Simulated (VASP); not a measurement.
# Li3As: NMR shieldings, part 4 of 5

Aim: NMR shielding tensors and field gradients of Li3As. The cell has space group P6_3/mmc. The start is a cell from a database of measured crystal structures.

VASP 6.6.1, plane waves and PAW; the level of theory is named at each step.

So far. Step 2 (Ground state): The cell has a gap of 0.811 eV on this mesh and a pressure of -2.9 GPa, which holds the misfit of the given cell and coordinates with this functional, and any error of cutoff, mesh and data sets. Spin-orbit coupling is left out, which can shift or reorder these edges. Forces of up to 0.46 eV/Å remain in these settings, with PBE data sets under LDA.

The database entry behind the starting cell is an old determination (1937), so it need not match the best structure at ambient conditions.

**4. Cell stretched**

Level of this step: chemical shifts by linear response (GIPAW), LDA; plane waves and PAW (As, Li_sv) (VASP).

A changed volume shows how shieldings follow the bond lengths.

INCAR reads:

```
SYSTEM = Li3As
PREC = Accurate
ENCUT = 700
EDIFF = 1E-09
NELM = 100
ISMEAR = 0
SIGMA = 0.01
LREAL = .FALSE.
ALGO = Normal
GGA = CA
NBANDS = 22
LWAVE = .FALSE.
LCHARG = .FALSE.
KPAR = 8
LCHIMAG = .TRUE.
LEFG = .TRUE.
DQ = 0.001
ICHIBARE = 1
LNMR_SYM_RED = .TRUE.
```

POSCAR reads:

```
Li3As
1.0
    4.4447303046      0.0000000000      0.0000000000
   -2.2223651523      3.8492493567      0.0000000000
    0.0000000000      0.0000000000      7.9127749438
As Li
2 6
Direct
    0.3333333333      0.6666666667      0.2500000000
    0.6666666667      0.3333333333      0.7500000000
    0.0000000000      0.0000000000      0.2500000000
    0.0000000000      0.0000000000      0.7500000000
    0.3333333333      0.6666666667      0.5970000000
    0.6666666667      0.3333333333      0.0970000000
    0.3333333333      0.6666666667      0.9030000000
    0.6666666667      0.3333333333      0.4030000000
```

KPOINTS reads:

```
Automatic mesh
0
Gamma
11 11 6
0 0 0
```

Potentials, in the order of the species: As and Li_sv (LDA family, release 64).

Run with:

```
> mpirun -np 8 vasp_std
```

The log of the run:

```text
[... set-up lines as in an earlier step ...]
 entering main loop
       N       E                     dE             d eps       ncg     rms          rms(c)
DAV:   1     0.169567402620E+03    0.16957E+03   -0.14003E+04  2816   0.152E+03
DAV:   2     0.415266001592E+00   -0.16915E+03   -0.16015E+03  3158   0.353E+02
DAV:   3    -0.258236045461E+02   -0.26239E+02   -0.26000E+02  4744   0.774E+01
DAV:   4    -0.293570361504E+02   -0.35334E+01   -0.35033E+01  4508   0.383E+01
DAV:   5    -0.296632687808E+02   -0.30623E+00   -0.30619E+00  4414   0.812E+00    0.392E+00
DAV:   6    -0.290334857140E+02    0.62978E+00   -0.97989E-01  3450   0.385E+00    0.210E+00
DAV:   7    -0.289138733623E+02    0.11961E+00   -0.49729E-01  4122   0.222E+00    0.753E-01
DAV:   8    -0.289072144083E+02    0.66590E-02   -0.90571E-02  3476   0.133E+00    0.224E-01
DAV:   9    -0.289060813164E+02    0.11331E-02   -0.11190E-02  3582   0.410E-01    0.160E-01
DAV:  10    -0.289061263263E+02   -0.45010E-04   -0.15671E-03  3942   0.207E-01    0.386E-02
DAV:  11    -0.289061223481E+02    0.39782E-05   -0.70047E-05  3974   0.488E-02    0.110E-02
DAV:  12    -0.289061235955E+02   -0.12474E-05   -0.65507E-06  4434   0.132E-02    0.388E-03
DAV:  13    -0.289061228556E+02    0.73986E-06   -0.33172E-06  3620   0.598E-03    0.147E-03
DAV:  14    -0.289061228782E+02   -0.22586E-07   -0.26628E-07  4086   0.239E-03    0.127E-03
DAV:  15    -0.289061228752E+02    0.30493E-08   -0.70675E-09  3814   0.407E-04    0.558E-04
DAV:  16    -0.289061228735E+02    0.16657E-08   -0.60271E-09  3506   0.284E-04    0.968E-05
DAV:  17    -0.289061228736E+02   -0.98908E-10   -0.89121E-10  2504   0.178E-04
ion   1
     0.0000000     0.0000000     0.0000000    -0.5523434    -0.0000000     0.0000000
     0.0000490     0.0000000     0.0000000    -0.5523434    -0.0000000     0.0000000
     0.0000675     0.0000000     0.0000000    -0.5523434    -0.0000000     0.0000000
     0.0000929     0.0000000     0.0000000    -0.5523434    -0.0000000     0.0000000
     0.0001280     0.0000000     0.0000000    -0.5523434    -0.0000000     0.0000000

     0.0000000    -0.0000000     0.0000000   -22.1431675    -0.0000000     0.0000000
     0.0000490    -0.0000000     0.0000000   -22.1422955    -0.0000000     0.0000000
     0.0000675    -0.0000000     0.0000000   -22.1418007    -0.0000000     0.0000000
     0.0000929    -0.0000000     0.0000000   -22.1409952    -0.0000000     0.0000000
     0.0001280    -0.0000000     0.0000000   -22.1396904    -0.0000000     0.0000000

ion   2
     0.0000000     0.0000000     0.0000000    -0.5523434    -0.0000000     0.0000000
     0.0000490     0.0000000     0.0000000    -0.5523434    -0.0000000     0.0000000
     0.0000675     0.0000000     0.0000000    -0.5523434    -0.0000000     0.0000000
     0.0000929     0.0000000     0.0000000    -0.5523434    -0.0000000     0.0000000
     0.0001280     0.0000000     0.0000000    -0.5523434    -0.0000000     0.0000000

     0.0000000    -0.0000000     0.0000000   -22.1431675    -0.0000000     0.0000000
     0.0000490    -0.0000000     0.0000000   -22.1422955    -0.0000000     0.0000000
     0.0000675    -0.0000000     0.0000000   -22.1418007    -0.0000000     0.0000000
     0.0000929    -0.0000000     0.0000000   -22.1409952    -0.0000000     0.0000000
     0.0001280    -0.0000000     0.0000000   -22.1396904    -0.0000000     0.0000000

ion   3
     0.0000000     0.0000000    -0.0000000    -1.3219880    -0.0000000     0.0000000
     0.0000222     0.0000000    -0.0000000    -1.3219880    -0.0000000     0.0000000
     0.0000306     0.0000000    -0.0000000    -1.3219880    -0.0000000     0.0000000
     0.0000422     0.0000000    -0.0000000    -1.3219880    -0.0000000     0.0000000
     0.0000581     0.0000000    -0.0000000    -1.3219880    -0.0000000     0.0000000

     0.0000000     0.0000000    -0.0000000    -1.4802994    -0.0000000     0.0000000
     0.0000222     0.0000000    -0.0000000    -1.4802994    -0.0000000     0.0000000
     0.0000306     0.0000000    -0.0000000    -1.4802994    -0.0000000     0.0000000
     0.0000422     0.0000000    -0.0000000    -1.4802994    -0.0000000     0.0000000
     0.0000581     0.0000000    -0.0000000    -1.4802993    -0.0000000     0.0000000

ion   4
     0.0000000     0.0000000     0.0000000    -1.3219880    -0.0000000     0.0000000
     0.0000222     0.0000000     0.0000000    -1.3219880    -0.0000000     0.0000000
     0.0000306     0.0000000     0.0000000    -1.3219880    -0.0000000     0.0000000
     0.0000422     0.0000000     0.0000000    -1.3219880    -0.0000000     0.0000000
     0.0000581     0.0000000     0.0000000    -1.3219880    -0.0000000     0.0000000

     0.0000000     0.0000000     0.0000000    -1.4802994    -0.0000000     0.0000000
     0.0000222     0.0000000     0.0000000    -1.4802994    -0.0000000     0.0000000
     0.0000306     0.0000000     0.0000000    -1.4802994    -0.0000000     0.0000000
     0.0000422     0.0000000     0.0000000    -1.4802994    -0.0000000     0.0000000
     0.0000581     0.0000000     0.0000000    -1.4802993    -0.0000000     0.0000000

ion   5
     0.0000000     0.0000000     0.0000000     0.3066970     0.0000000     0.0000000
     0.0000222     0.0000000     0.0000000     0.3066970     0.0000000     0.0000000
     0.0000306     0.0000000     0.0000000     0.3066970     0.0000000     0.0000000
     0.0000422     0.0000000     0.0000000     0.3066970     0.0000000     0.0000000
     0.0000581     0.0000000     0.0000000     0.3066970     0.0000000     0.0000000

     0.0000000     0.0000000     0.0000000     0.3434248     0.0000000     0.0000000
     0.0000222     0.0000000     0.0000000     0.3434248     0.0000000     0.0000000
     0.0000306     0.0000000     0.0000000     0.3434248     0.0000000     0.0000000
     0.0000422     0.0000000     0.0000000     0.3434248     0.0000000     0.0000000
     0.0000581     0.0000000     0.0000000     0.3434248     0.0000000     0.0000000

ion   6
     0.0000000     0.0000000     0.0000000     0.3066970     0.0000000     0.0000000
     0.0000222     0.0000000     0.0000000     0.3066970     0.0000000     0.0000000
     0.0000306     0.0000000     0.0000000     0.3066970     0.0000000     0.0000000
     0.0000422     0.0000000     0.0000000     0.3066970     0.0000000     0.0000000
     0.0000581     0.0000000     0.0000000     0.3066970     0.0000000     0.0000000

     0.0000000     0.0000000     0.0000000     0.3434248     0.0000000     0.0000000
     0.0000222     0.0000000     0.0000000     0.3434248     0.0000000     0.0000000
     0.0000306     0.0000000     0.0000000     0.3434248     0.0000000     0.0000000
     0.0000422     0.0000000     0.0000000     0.3434248     0.0000000     0.0000000
[...]
RMM:   8    -0.101934257683E+03   -0.39286E-05   -0.13531E-05 13530   0.147E-02
RMM:   9    -0.101934258020E+03   -0.33720E-06   -0.14393E-06 12640   0.398E-03
RMM:  10    -0.101934258049E+03   -0.29568E-07   -0.94187E-08 11906   0.999E-04
RMM:  11    -0.101934258052E+03   -0.22077E-08   -0.10068E-08 10042   0.276E-04
RMM:  12    -0.101934258052E+03   -0.17610E-09   -0.48156E-10  8317   0.883E-05
BDIR= 3  IDIR= 1  IQ=  0
DAV:   1    -0.108634414965E+04   -0.10863E+04   -0.26832E-10  5286   0.112E-04
DAV:   2    -0.108634414965E+04   -0.11141E-10   -0.12914E-10  5190   0.688E-05
       N       E                     dE             d eps       ncg     rms
RMM:   1    -0.981684832810E+02   -0.98168E+02   -0.82895E+02 12370   0.122E+02
RMM:   2    -0.101797669551E+03   -0.36292E+01   -0.12031E+01 12932   0.200E+01
RMM:   3    -0.102007844768E+03   -0.21018E+00   -0.14408E+00 12812   0.747E+00
RMM:   4    -0.102031700492E+03   -0.23856E-01   -0.23187E-01 13793   0.326E+00
RMM:   5    -0.102033931850E+03   -0.22314E-02   -0.85832E-03 13658   0.527E-01
RMM:   6    -0.102034239887E+03   -0.30804E-03   -0.14298E-03 14155   0.188E-01
RMM:   7    -0.102034279836E+03   -0.39949E-04   -0.16556E-04 13577   0.536E-02
RMM:   8    -0.102034283762E+03   -0.39257E-05   -0.13578E-05 13399   0.147E-02
RMM:   9    -0.102034284098E+03   -0.33572E-06   -0.14254E-06 12551   0.396E-03
RMM:  10    -0.102034284128E+03   -0.30172E-07   -0.99740E-08 11866   0.101E-03
RMM:  11    -0.102034284130E+03   -0.24214E-08   -0.11050E-08  9979   0.282E-04
RMM:  12    -0.102034284131E+03   -0.18882E-09   -0.46496E-10  8276   0.884E-05
BDIR= 3  IDIR= 1  IQ=  1
DAV:   1    -0.108634214861E+04   -0.10863E+04   -0.26726E-02  7704   0.967E-01
DAV:   2    -0.108634227030E+04   -0.12169E-03   -0.12169E-03  7938   0.228E-01
DAV:   3    -0.108634227469E+04   -0.43925E-05   -0.43925E-05 10404   0.354E-02
DAV:   4    -0.108634227473E+04   -0.37915E-07   -0.37907E-07  8490   0.437E-03
DAV:   5    -0.108634227473E+04   -0.17715E-08   -0.17762E-08 10558   0.732E-04
DAV:   6    -0.108634227473E+04   -0.33879E-10   -0.19653E-10  6056   0.103E-04
       N       E                     dE             d eps       ncg     rms
RMM:   1    -0.982579301293E+02   -0.98258E+02   -0.82938E+02 12371   0.122E+02
RMM:   2    -0.101894921692E+03   -0.36370E+01   -0.12060E+01 12937   0.200E+01
RMM:   3    -0.102106501470E+03   -0.21158E+00   -0.14520E+00 12835   0.747E+00
RMM:   4    -0.102130405414E+03   -0.23904E-01   -0.23200E-01 13850   0.327E+00
RMM:   5    -0.102132635922E+03   -0.22305E-02   -0.85608E-03 13725   0.527E-01
RMM:   6    -0.102132942753E+03   -0.30683E-03   -0.14239E-03 14231   0.188E-01
RMM:   7    -0.102132982658E+03   -0.39905E-04   -0.16628E-04 13671   0.537E-02
RMM:   8    -0.102132986627E+03   -0.39695E-05   -0.13737E-05 13550   0.148E-02
RMM:   9    -0.102132986975E+03   -0.34820E-06   -0.15064E-06 12649   0.404E-03
RMM:  10    -0.102132987006E+03   -0.31166E-07   -0.97613E-08 11921   0.101E-03
RMM:  11    -0.102132987009E+03   -0.23662E-08   -0.10921E-08 10066   0.283E-04
RMM:  12    -0.102132987009E+03   -0.18025E-09   -0.43198E-10  8296   0.875E-05
BDIR= 3  IDIR= 2  IQ= -1
DAV:   1    -0.108629777499E+04   -0.10863E+04   -0.26730E-02  7692   0.966E-01
DAV:   2    -0.108629789602E+04   -0.12103E-03   -0.12103E-03  8018   0.227E-01
DAV:   3    -0.108629790040E+04   -0.43736E-05   -0.43736E-05 10596   0.357E-02
DAV:   4    -0.108629790043E+04   -0.37525E-07   -0.37503E-07  8768   0.439E-03
DAV:   5    -0.108629790044E+04   -0.16450E-08   -0.16469E-08 10544   0.711E-04
DAV:   6    -0.108629790044E+04   -0.68212E-11   -0.18937E-10  6236   0.102E-04
       N       E                     dE             d eps       ncg     rms
RMM:   1    -0.980991181898E+02   -0.98099E+02   -0.82831E+02 12393   0.122E+02
RMM:   2    -0.101760190950E+03   -0.36611E+01   -0.12216E+01 12772   0.200E+01
RMM:   3    -0.101962278121E+03   -0.20209E+00   -0.14070E+00 12649   0.743E+00
RMM:   4    -0.101985772016E+03   -0.23494E-01   -0.23010E-01 13627   0.326E+00
RMM:   5    -0.101987985610E+03   -0.22136E-02   -0.84570E-03 13519   0.524E-01
RMM:   6    -0.101988293265E+03   -0.30766E-03   -0.14180E-03 13863   0.187E-01
RMM:   7    -0.101988334044E+03   -0.40779E-04   -0.17457E-04 13348   0.542E-02
RMM:   8    -0.101988338118E+03   -0.40741E-05   -0.13513E-05 13227   0.143E-02
RMM:   9    -0.101988338461E+03   -0.34256E-06   -0.14464E-06 12310   0.391E-03
RMM:  10    -0.101988338493E+03   -0.32619E-07   -0.12007E-07 11582   0.102E-03
RMM:  11    -0.101988338496E+03   -0.24309E-08   -0.86706E-09  9460   0.268E-04
RMM:  12    -0.101988338496E+03   -0.23762E-09   -0.11482E-09  7904   0.955E-05
BDIR= 3  IDIR= 2  IQ=  0
DAV:   1    -0.108634414965E+04   -0.10863E+04   -0.26851E-10  5286   0.112E-04
DAV:   2    -0.108634414965E+04    0.13870E-10   -0.12911E-10  5190   0.688E-05
       N       E                     dE             d eps       ncg     rms
RMM:   1    -0.981402160033E+02   -0.98140E+02   -0.82866E+02 12396   0.122E+02
RMM:   2    -0.101806245211E+03   -0.36660E+01   -0.12240E+01 12763   0.200E+01
RMM:   3    -0.102008208687E+03   -0.20196E+00   -0.14117E+00 12634   0.744E+00
RMM:   4    -0.102031713628E+03   -0.23505E-01   -0.23018E-01 13625   0.326E+00
RMM:   5    -0.102033929690E+03   -0.22161E-02   -0.84681E-03 13493   0.525E-01
RMM:   6    -0.102034238526E+03   -0.30884E-03   -0.14222E-03 13851   0.188E-01
RMM:   7    -0.102034279687E+03   -0.41160E-04   -0.17738E-04 13349   0.546E-02
RMM:   8    -0.102034283775E+03   -0.40886E-05   -0.13326E-05 13187   0.143E-02
RMM:   9    -0.102034284114E+03   -0.33908E-06   -0.14485E-06 12283   0.391E-03
RMM:  10    -0.102034284147E+03   -0.32035E-07   -0.11430E-07 11573   0.101E-03
RMM:  11    -0.102034284149E+03   -0.22184E-08   -0.77779E-09  9483   0.262E-04
RMM:  12    -0.102034284149E+03   -0.18623E-09   -0.84427E-10  7924   0.913E-05
BDIR= 3  IDIR= 2  IQ=  1
DAV:   1    -0.108639027357E+04   -0.10864E+04   -0.26729E-02  7734   0.966E-01
DAV:   2    -0.108639039466E+04   -0.12109E-03   -0.12109E-03  7952   0.227E-01
DAV:   3    -0.108639039898E+04   -0.43121E-05   -0.43120E-05 10556   0.356E-02
DAV:   4    -0.108639039901E+04   -0.37794E-07   -0.37811E-07  8744   0.445E-03
DAV:   5    -0.108639039902E+04   -0.16789E-08   -0.16636E-08 10630   0.723E-04
DAV:   6    -0.108639039902E+04   -0.36380E-10   -0.18541E-10  6154   0.103E-04
       N       E                     dE             d eps       ncg     rms
RMM:   1    -0.981751917948E+02   -0.98175E+02   -0.82895E+02 12398   0.122E+02
RMM:   2    -0.101848958204E+03   -0.36738E+01   -0.12237E+01 12763   0.200E+01
RMM:   3    -0.102052777249E+03   -0.20382E+00   -0.14175E+00 12646   0.744E+00
RMM:   4    -0.102076322004E+03   -0.23545E-01   -0.23039E-01 13631   0.326E+00
RMM:   5    -0.102078553971E+03   -0.22320E-02   -0.85675E-03 13519   0.526E-01
RMM:   6    -0.102078864335E+03   -0.31036E-03   -0.14261E-03 13841   0.188E-01
RMM:   7    -0.102078905751E+03   -0.41416E-04   -0.17925E-04 13362   0.549E-02
RMM:   8    -0.102078909878E+03   -0.41272E-05   -0.13411E-05 13191   0.143E-02
RMM:   9    -0.102078910220E+03   -0.34168E-06   -0.14612E-06 12308   0.392E-03
RMM:  10    -0.102078910252E+03   -0.32419E-07   -0.11578E-07 11574   0.101E-03
RMM:  11    -0.102078910255E+03   -0.22698E-08   -0.79491E-09  9482   0.264E-04
RMM:  12    -0.102078910255E+03   -0.19101E-09   -0.86579E-10  7920   0.914E-05
       N       E                     dE             d eps       ncg     rms
RLQ:   1    -0.194762485870E+00   -0.19476E+00   -0.38679E-01  9998   0.127E+00
RLQ:   2    -0.207598160629E+00   -0.12836E-01   -0.49652E-02 12548   0.381E-01
RLQ:   3    -0.207988974951E+00   -0.39081E-03   -0.12441E-03 12591   0.663E-02
RLQ:   4    -0.208016406637E+00   -0.27432E-04   -0.10585E-04 12811   0.160E-02
RLQ:   5    -0.208018154317E+00   -0.17477E-05   -0.49295E-06 10364   0.426E-03
RLQ:   6    -0.208018291892E+00   -0.13758E-06   -0.57903E-07  9332   0.114E-03
RLQ:   7    -0.208018303098E+00   -0.11206E-07   -0.28664E-08  8826   0.326E-04
RLQ:   8    -0.208018303911E+00   -0.81298E-09   -0.30952E-09  8140   0.105E-04
```

Wall time 57 min (8 MPI ranks of AMD EPYC 7R43, shared host); peak memory 22 GiB; 7.6 h of CPU time.

(Continued in part 5 of 5.)

[Lines on the potential files, build, host, timing and source positions are cut from VASP's logs without a mark.]

[Logs are printed without paths, hosts, clocks, repeated set-up lines and the standing remarks that a program may print on its own settings, such as how far it seeks lower states.]

[Hosts, paths, dates, database ids (printed as entryN), source tags and the programs' standing remarks are cut or masked in the printed files.]
